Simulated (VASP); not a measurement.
**SiTe2 under changes of volume**

One of the cells (30.107 Å³/atom); the others are scaled copies at fixed shape and fractional positions:

```
CELL_PARAMETERS angstrom
3.82564 0.00000 0.00000
-1.91282 3.31310 0.00000
0.00000 0.00000 7.12597
ATOMIC_POSITIONS crystal
Te 0.66667 0.33333 0.22659
Te 0.33333 0.66667 0.77341
Si 0.00000 0.00000 0.00000
```

The cell comes from a database or a generator and needn't be the stable form of this composition.

- Program: VASP 6.6.1
- Functional: PBE
- Potentials or basis: VASP PAW PBE potentials, release 64 (Te, Si)
- Cutoff: 520 eV
- k mesh: 8 × 8 × 4
- Occupations: fermi-dirac, width 0.05 eV
- Spin: no spin polarisation

```csv
volume (Å³/atom),energy over the lowest point (meV/atom),pressure (GPa),largest force (eV/Å)
27.745,28.09,4.6,0.799
28.336,?,?,?
28.926,4.99,1.8,0.416
30.107,0.00,-0.4,0.090
30.697,3.14,-1.3,0.054
31.287,9.51,-2.1,0.187
```

Task: What does the run at 28.336 Å³/atom give?

Result: Energy over the lowest point 14.01 meV/atom; pressure 3.1 GPa; largest force 0.600 eV/Å.

Worked out: A Birch-Murnaghan fit of order 3 (a polynomial in V^(-2/3)) to the other rows has its minimum at 29.88 Å³/atom with B0 = V·E''(V) = 52 GPa and B' = 4.6 at fixed shape and positions, which overstates the stiffness. It gives 14.01 meV/atom at 28.336 Å³/atom, against the run's 14.01, and -dE/dV = 3.1 GPa, against 3.1.

Energies are extrapolated to zero smearing.

Caveats: this functional lacks dispersion, which binds the layers, so the pressure and a relaxed spacing across them are unreliable.

Run times: 6 timed runs behind this (PBE equation of state; inputs of 3 atoms) took 59 to 92 s of wall time each (median 79 s), on one MPI rank of AMD EPYC 7R43 (Zen 3). Launch command: `mpirun -np 1 vasp_std > vasp.out`. The hosts were shared with other jobs.
